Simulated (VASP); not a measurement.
Wanted: the native input for a VASP 6.6.1 run.

| Property | Result |
| --- | --- |
| Task | electric field gradients |
| Functional | PBEsol |
| Potentials or basis | VASP PAW PBE potentials, release 64 (Sc_sv, B) |
| Cutoff | 520 eV |
| k mesh | 12 × 12 × 9 |
| Occupations | fermi-dirac, width 0.03 eV |
| Spin | no spin polarisation |
| Dipole correction | no |
| Further INCAR settings | ALGO = Normal; EDIFF = 1e-08; NBANDS = 16 |

The structure of ScB2 lies in POSCAR:

```
ScB2
1.0
    3.1184999906      0.0000000000      0.0000000000
   -1.5592499954      2.7007002136      0.0000000000
    0.0000000000      0.0000000000      3.5200000000
Sc B
1 2
Direct
    0.0000000000      0.0000000000      0.0000000000
    0.3333333333      0.6666666667      0.5000000000
    0.6666666667      0.3333333333      0.5000000000
```

This cell differs from its parent crystal: equal xx and yy strain of -1 %.

One way to write it, as run:

INCAR

```
PREC     = Accurate       # precision mode
ENCUT    = 520            # plane-wave cutoff, eV
EDIFF    = 1E-8           # SCF threshold, eV
ISMEAR   = -1             # smearing method
SIGMA    = 0.03           # smearing width, eV
LREAL    = F              # projectors in reciprocal space
LASPH    = T              # aspherical terms in the spheres
NELM     = 80             # most SCF steps
ALGO     = Normal         # electronic algorithm
ISIF     = 2              # what is computed and relaxed
LWAVE    = F              # write WAVECAR
LCHARG   = F              # write CHGCAR
GGA      = PS             # functional
LEFG     = T            
NBANDS   = 16             # bands
```

KPOINTS

```
Automatic mesh
0
Gamma
  12 12 9
```

Potentials or basis: VASP PAW PBE potentials, release 64 (Sc_sv, B).

Launch:

```sh
$ cat potpaw_PBE.64/Sc_sv/POTCAR potpaw_PBE.64/B/POTCAR > POTCAR
$ mpirun -np 1 vasp_std > vasp.out
```

Results of the run:

The pressure is -0.3 GPa, the band gap on the k mesh is zero (an odd number of electrons rules out a gap without spin polarisation) and the largest electric field gradient by atom is Sc +12.6; B +7.6 V/Å².

Caveat: the cell differs from its parent crystal (equal xx and yy strain of -1 %); without QUAD_EFG the Cq values of the log hold for a quadrupole moment of 1 mb, not for the nuclei; the PAW data sets were made with another functional, which shifts forces and pressure a little.

Run time: 110 s on 1 thread of AMD EPYC 7R13, on a shared host, peak memory 0.14 GiB.
